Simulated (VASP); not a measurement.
A run of VASP 6.6.1 is set up as follows.

The input INCAR:

```
SYSTEM = AlAu
  PREC = Accurate
  ENCUT = 520
  EDIFF = 1E-7
  ISMEAR = 0
  SIGMA = 0.15
  LREAL = .FALSE.
  LASPH = .TRUE.
  NELM = 100
  ALGO = Fast
  ISIF = 2
  LWAVE = .FALSE.
  LCHARG = .FALSE.
  GGA = PE
  NBANDS = 14
```

Contents of KPOINTS:

```
regular mesh
0
G
  14 14 14
  0 0 0
```

The input POSCAR:

```
AlAu
1.0
    3.2239420000      0.0000000000      0.0000000000
    0.0000000000      3.2239420000      0.0000000000
    0.0000000000      0.0000000000      3.2239420000
Al Au
1 1
Direct
    0.0000000000      0.0000000000      0.0000000000
    0.5387724097      0.5000000000      0.5000000000
```

Potentials or basis: VASP PAW PBE potentials, release 64 (Al, Au).

Launch:

```bash
$ cat potpaw_PBE.64/Al/POTCAR potpaw_PBE.64/Au/POTCAR > POTCAR
$ mpirun -np 1 vasp_std > vasp.out
```

**Question.** What does it give for the band gap on the k mesh?

**Answer.** None (metal or under the smearing width).

**Question.** Estimate the pressure.

**Answer.** 0.1 GPa.

**Question.** What does it give for the largest force?

**Answer.** 0.213 eV/Å.

Forces on the atoms (eV/Å):
```
Al   0.213  0.000  0.000
Au  -0.213  0.000  0.000
```

Spin-orbit coupling is left out, which matters for the levels of Au.

Time and hardware: the PBE single point behind this (2 atoms in its input) took 52 s of wall time on one MPI rank of Intel Xeon Platinum 8488C (Sapphire Rapids). The host was shared with other jobs, which can slow a run.
